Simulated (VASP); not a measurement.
**NiPt: equation of state with PBE**

The system is NiPt.

```
Pt Ni
1.0
     2.70994    0.00000    0.00000
     0.00000    2.70994    0.00000
     0.00000    0.00000    3.57832
Pt Ni
1 1
Direct
  0.00000 0.00000 0.00000
  0.50000 0.50000 0.50000
```

The cell comes from a database or a generator and needn't be the stable form of this composition.

```yaml
Program: VASP 6.6.1
Task: equation of state
Functional: PBE
Potentials_or_basis: VASP PAW PBE potentials, release 64 (Pt, Ni)
Cutoff: 520 eV
k_mesh: 10 × 10 × 8
Occupations: fermi-dirac, width 0.05 eV
Spin: collinear spin, ferromagnetic start
Starting_moments: "[0.0, 1.0] μB"
```

The equilibrium volume is 13.40 Å³/atom, the bulk modulus at fixed shape and positions is 218 GPa and the pressure derivative of the bulk modulus is 5.0.

Energy against volume, from the lowest point:
```
volume (Å³/atom)  energy (meV/atom)
          12.351              66.23
          12.614              35.73
          12.876              15.24
          13.139               3.65
          13.402               0.00
          13.665               3.38
          13.928              12.97
```

All runs of the series together: 6.9 min on 1 thread of AMD EPYC 9R45 (Zen 5) (shared host).

Caveat: the cell was scaled at fixed shape and fractional positions, which overstates the stiffness of a crystal with free parameters, most of all of layers and chains. Spin-orbit coupling is left out, which matters for the levels of Pt.
